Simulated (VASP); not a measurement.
# YRh (Pm-3m) in VASP: a series of runs

The runs below take YRh through single point, with PBEsol.

All numbers are computed with VASP 6.6.1; they aren't measurements. Logs are shortened: lines on timing, memory, paths and dates and some standing lists are left out, and cuts for length are marked.

### 1 The crystal as given

Symmetry: Pm-3m, No. 221, cubic system. Conventional cell: a = 3.452 Å, b = 3.452 Å, c = 3.452 Å, α = 90.00°, β = 90.00°, γ = 90.00°. Around Y (site symmetry m-3m) lie 8 Rh at 2.99 Å. Around Rh (site symmetry m-3m) lie 8 Y at 2.99 Å.

### 2 Single point, PBEsol

INCAR

```
ALGO = Normal
EDIFF = 1E-7
ENCUT = 520
GGA = PS
ISIF = 2
ISMEAR = -1
LASPH = T
LCHARG = F
LREAL = F
LWAVE = F
NBANDS = 20
NELM = 60
PREC = Accurate
SIGMA = 0.1
```

KPOINTS

```
k-points
0
Gamma
  9 9 9
```

POSCAR

```
YRh
1.0
    3.4518340888      0.0000000000      0.0000000000
    0.0000000000      3.4518340888      0.0000000000
    0.0000000000      0.0000000000      3.4518340888
Y Rh
1 1
Direct
    0.5000000000      0.5000000000      0.5000000000
    0.0000000000      0.0000000000      0.0000000000
```

Potentials or basis: VASP PAW PBE potentials, release 64 (Y_sv, Rh_pv).

Started as:

```
cat potpaw_PBE.64/Y_sv/POTCAR potpaw_PBE.64/Rh_pv/POTCAR > POTCAR
mpirun -np 1 vasp_std > vasp.out
```

OUTCAR:

```text
EDIFF = 1E-7
   ENCUT = 520
   GGA = PS
   ISIF = 2
   ISMEAR = -1
   LASPH = T
   LREAL = F
   NELM = 60
   PREC = Accurate

 ion  position               nearest neighbor table
   1  0.500  0.500  0.500-   2 2.99   2 2.99   2 2.99   2 2.99   2 2.99   2 2.99   2 2.99   2 2.99

   2  0.000  0.000  0.000-   1 2.99   1 2.99   1 2.99   1 2.99   1 2.99   1 2.99   1 2.99   1 2.99

  LATTYP: Found a simple cubic cell.
 ALAT       =     3.4518340888

  Lattice vectors:

 A1 = (   3.4518340888,   0.0000000000,   0.0000000000)
 A2 = (   0.0000000000,   3.4518340888,   0.0000000000)
 A3 = (   0.0000000000,   0.0000000000,   3.4518340888)

Analysis of symmetry for initial positions (statically):
=====================================================================
 Subroutine PRICEL returns:
 Original cell was already a primitive cell.

 Routine SETGRP: Setting up the symmetry group for a
 simple cubic supercell.

 Subroutine GETGRP returns: Found 48 space group operations
 (whereof 48 operations were pure point group operations)
 out of a pool of 48 trial point group operations.

The static configuration has the point symmetry O_h .

Analysis of symmetry for dynamics (positions and initial velocities):
=====================================================================
 Subroutine PRICEL returns:
 Original cell was already a primitive cell.

 Routine SETGRP: Setting up the symmetry group for a
 simple cubic supercell.

 Subroutine GETGRP returns: Found 48 space group operations
 (whereof 48 operations were pure point group operations)
 out of a pool of 48 trial point group operations.

The dynamic configuration has the point symmetry O_h .

 Subroutine INISYM returns: Found 48 space group operations
 (whereof 48 operations are pure point group operations),
 and found     1 'primitive' translations

----------------------------------------------------------------------------------------

                                     Primitive cell

  volume of cell :      41.1292

  direct lattice vectors                    reciprocal lattice vectors
     3.451834089  0.000000000  0.000000000     0.289701062  0.000000000  0.000000000
     0.000000000  3.451834089  0.000000000     0.000000000  0.289701062  0.000000000
     0.000000000  0.000000000  3.451834089     0.000000000  0.000000000  0.289701062

  length of vectors
     3.451834089  3.451834089  3.451834089     0.289701062  0.289701062  0.289701062

  position of ions in fractional coordinates (direct lattice)
     0.500000000  0.500000000  0.500000000
     0.000000000  0.000000000  0.000000000

  ion indices of the primitive-cell ions
   primitive index   ion index
                 1           1
                 2           2

----------------------------------------------------------------------------------------

 KPOINTS: k-points

Automatic generation of k-mesh.
 Grid dimensions read from file:
 generate k-points for:    9    9    9

 Generating k-lattice:

  Cartesian coordinates                     Fractional coordinates (reciprocal lattice)
     0.032189007  0.000000000  0.000000000     0.111111111  0.000000000  0.000000000
     0.000000000  0.032189007  0.000000000     0.000000000  0.111111111  0.000000000
     0.000000000  0.000000000  0.032189007     0.000000000  0.000000000  0.111111111

  Length of vectors
     0.032189007  0.032189007  0.032189007

  Shift w.r.t. Gamma in fractional coordinates (k-lattice)
     0.000000000  0.000000000  0.000000000

 Subroutine IBZKPT returns following result:
 ===========================================

 Found     35 irreducible k-points:

 Following reciprocal coordinates:
            Coordinates               Weight
  0.000000  0.000000  0.000000      1.000000
  0.111111  0.000000  0.000000      6.000000
  0.222222  0.000000  0.000000      6.000000
  0.333333  0.000000  0.000000      6.000000
  0.444444  0.000000  0.000000      6.000000
  0.111111  0.111111  0.000000     12.000000
[... 16 lines left out ...]
  0.333333  0.333333  0.111111     24.000000
  0.444444  0.333333  0.111111     48.000000
 [... further k-points ...]
   k-points           NKPTS =     35   k-points in BZ     NKDIM =     35   number of bands    NBANDS=     20
   number of dos      NEDOS =    301   number of ions     NIONS =      2
   total plane-waves  NPLWV =  21952
   dimension x,y,z NGX =    28 NGY =   28 NGZ =   28
   dimension x,y,z NGXF=    56 NGYF=   56 NGZF=   56
   ions per type =               1   1
   NGX,Y,Z   is equivalent  to a cutoff of  13.49, 13.49, 13.49 a.u.
   NGXF,Y,Z  is equivalent  to a cutoff of  26.97, 26.97, 26.97 a.u.
 SYSTEM =  unknown system
   PREC   = accura    normal or accurate (medium, high low for compatibility)
   ISTART =      0    job   : 0-new  1-cont  2-samecut
   ICHARG =      2    charge: 1-file 2-atom 10-const
   ISPIN  =      1    spin polarized calculation?
   LNONCOLLINEAR =      F non collinear calculations
   LSORBIT =      F    spin-orbit coupling
   LASPH  =      T    aspherical Exc in radial PAW
   ENCUT  =  520.0 eV  38.22 Ry    6.18 a.u.   6.42  6.42  6.42*2*pi/ulx,y,z
   NELM   =     60;   NELMIN=  2; NELMDL= -5     # of ELM steps
   EDIFF  = 0.1E-06   stopping-criterion for ELM
   LREAL  =      F    real-space projection
   EDIFFG = 0.1E-05   stopping-criterion for IOM
   NSW    =      0    number of steps for IOM
   IBRION =     -1    ionic relax: 0-MD 1-quasi-New 2-CG
   NFREE  =      0    steps in history (QN), initial steepest desc. (CG)
   ISIF   =      2    stress and relaxation
   ISYM   =      2    0-nonsym 1-usesym 2-fastsym
   POTIM  = 0.5000    time-step for ionic-motion
   TEBEG  =    0.0;   TEEND  =   0.0 temperature during run
   PSTRESS=    0.0 pullay stress
   NELECT =      26.0000    total number of electrons
   NUPDOWN=      -1.0000    fix difference up-down
   EMIN   =  10.00;   EMAX   =-10.00  energy-range for DOS
   EFERMI =   0.00;   METHOD = LEGACY
   ISMEAR =    -1;   SIGMA  =   0.10  broadening in eV -4-tet -1-fermi 0-gaus
   EFERMI_NEDOS =   21; number of points for ismear=-14 and -15
   IALGO  =     38    algorithm
   IMIX   =      4    mixing-type and parameters
     AMIX     =   0.40;   BMIX     =  1.00
     AMIX_MAG =   1.60;   BMIX_MAG =  1.00
  volume/ion in A,a.u.               =      20.56       138.78
  Fermi-wavevector in a.u.,A,eV,Ry     =   1.405021  2.655104 26.859029  1.974083
  Thomas-Fermi vector in A             =   2.527524
   LORBIT       =      0    0 simple, 1 ext, 2 COOP (PROOUT), +10 PAW based schemes
   GGA     = PS    functional components
   LHFCALC =     F    Hartree Fock is set to
   AEXX    =    0.0000 exact exchange contribution
   IVDW    =     0    specifies the selected vdW correction
   LEPSILON=     F    determine dielectric tensor
   LRPA    =     F    only Hartree local field effects (RPA)
 non-spin polarized calculation
  energy-cutoff  :      520.00
  volume of cell :       41.13
 maximum number of plane-waves:      1141
 NGX is ok and might be reduce to    28
   NGX = 13   NGY = 13   NGZ = 13

 number of electron      26.0000000 magnetization

 Free energy of the ion-electron system (eV)
  ---------------------------------------------------
  ext. energy  EPLUGINS =         0.00000000
  ---------------------------------------------------
  free energy    TOTEN  =       -16.55079910 eV

  energy without entropy =      -16.52773049  energy(sigma->0) =      -16.53926480

 E-fermi :   6.1869     XC(G=0): -11.6392

 val. band max:        6.0135525046   @ k =   0.4444   0.4444   0.4444
 cond. band min:       6.2000845251   @ k =   0.4444   0.4444   0.1111
 fundamental gap:      0.1865320204
 Fermi energy:         6.1869295431

 k-point     1 :       0.0000    0.0000    0.0000
  band No.  band energies     occupation
      1     -39.5955      2.00000
      2     -39.5955      2.00000
      3     -39.5955      2.00000
      4     -35.9357      2.00000
      5     -15.7721      2.00000
      6     -15.7721      2.00000
[... 12 lines left out ...]
     19      13.8881      0.00000
     20      13.8881      0.00000

 k-point     2 :       0.1111    0.0000    0.0000
  band No.  band energies     occupation
      1     -39.5992      2.00000
      2     -39.5952      2.00000
      3     -39.5952      2.00000
      4     -35.9302      2.00000
      5     -15.8324      2.00000
      6     -15.7688      2.00000
[... 12 lines left out ...]
     19      13.2704      0.00000
     20      14.9459      0.00000

 k-point     3 :       0.2222    0.0000    0.0000
  band No.  band energies     occupation
      1     -39.6085      2.00000
      2     -39.5945      2.00000
      3     -39.5945      2.00000
      4     -35.9164      2.00000
      5     -15.9816      2.00000
      6     -15.7604      2.00000
[... 12 lines left out ...]
     19      12.2998      0.00000
     20      16.7162      0.00000

 k-point     4 :       0.3333    0.0000    0.0000
  band No.  band energies     occupation
      1     -39.6192      2.00000
      2     -39.5937      2.00000
      3     -39.5937      2.00000
      4     -35.9005      2.00000
      5     -16.1457      2.00000
      6     -15.7509      2.00000
[... 12 lines left out ...]
     19      12.2087      0.00000
     20      18.6197      0.00000

 k-point     5 :       0.4444    0.0000    0.0000
  band No.  band energies     occupation
      1     -39.6261      2.00000
      2     -39.5931      2.00000
      3     -39.5931      2.00000
      4     -35.8902      2.00000
      5     -16.2499      2.00000
      6     -15.7447      2.00000
[... 12 lines left out ...]
     19      12.8095      0.00000
     20      18.7719      0.00000
[... 353 lines left out ...]
      6     -15.9324      2.00000
[... 12 lines left out ...]
     19      13.6167      0.00000
     20      16.0922      0.00000

 k-point    22 :       0.4444    0.2222    0.1111
  band No.  band energies     occupation
      1     -39.6221      2.00000
      2     -39.6036      2.00000
      3     -39.5953      2.00000
      4     -35.8757      2.00000
      5     -16.2041      2.00000
      6     -15.9209      2.00000
[... 12 lines left out ...]
     19      13.1423      0.00000
     20      16.9248      0.00000

 k-point    23 :       0.3333    0.3333    0.1111
  band No.  band energies     occupation
      1     -39.6147      2.00000
      2     -39.6127      2.00000
      3     -39.5950      2.00000
      4     -35.8733      2.00000
      5     -16.0916      2.00000
      6     -16.0705      2.00000
[... 12 lines left out ...]
     19      13.6120      0.00000
     20      15.7793      0.00000

 k-point    24 :       0.4444    0.3333    0.1111
  band No.  band energies     occupation
      1     -39.6197      2.00000
      2     -39.6123      2.00000
      3     -39.5945      2.00000
      4     -35.8664      2.00000
      5     -16.1754      2.00000
      6     -16.0645      2.00000
[... 12 lines left out ...]
     19      13.1581      0.00000
     20      16.1502      0.00000

 [... further k-points ...]
[... 5 lines left out ...]
  --------------------------------------------------------------------------------------
  -------------------------------------------------------------------------------------
  Total       -1.6818241     -1.6818241     -1.6818241      0.0000000      0.0000000     -0.0000000
  in kB      -65.5151015    -65.5151015    -65.5151015      0.0000000      0.0000000     -0.0000000
  external PRESSURE =     -65.5151015 kB  Pullay stress =       0.0000000 kB

 VOLUME and BASIS-vectors are now :
 -----------------------------------------------------------------------------
  energy-cutoff  :      520.00
  volume of cell :       41.13
      direct lattice vectors                 reciprocal lattice vectors
     3.451834089  0.000000000  0.000000000     0.289701062  0.000000000  0.000000000
     0.000000000  3.451834089  0.000000000     0.000000000  0.289701062  0.000000000
     0.000000000  0.000000000  3.451834089     0.000000000  0.000000000  0.289701062

 POSITION                                       TOTAL-FORCE (eV/Angst)
 -----------------------------------------------------------------------------------
      1.72592      1.72592      1.72592         0.000000      0.000000      0.000000
      0.00000      0.00000      0.00000         0.000000      0.000000      0.000000
 -----------------------------------------------------------------------------------
    total drift:                               -0.000000      0.000000      0.000000

  FREE ENERGIE OF THE ION-ELECTRON SYSTEM (eV)
  ---------------------------------------------------
  free  energy   TOTEN  =       -16.5507991006 eV

  energy  without entropy=      -16.5277304936  energy(sigma->0) =      -16.53926480
```

Wall time 14 s (1 thread of Intel Xeon 6975P-C (Granite Rapids), shared host); peak memory 0.19 GiB.

What came out:

* Free energy: -16.5508 eV
* Pressure: -6.6 GPa
* Band gap on the k mesh: none (metal or under the smearing width)

Caveat: the PAW data sets were made with another functional, which shifts forces and pressure a little.

(Continued in part 2 of 2.)
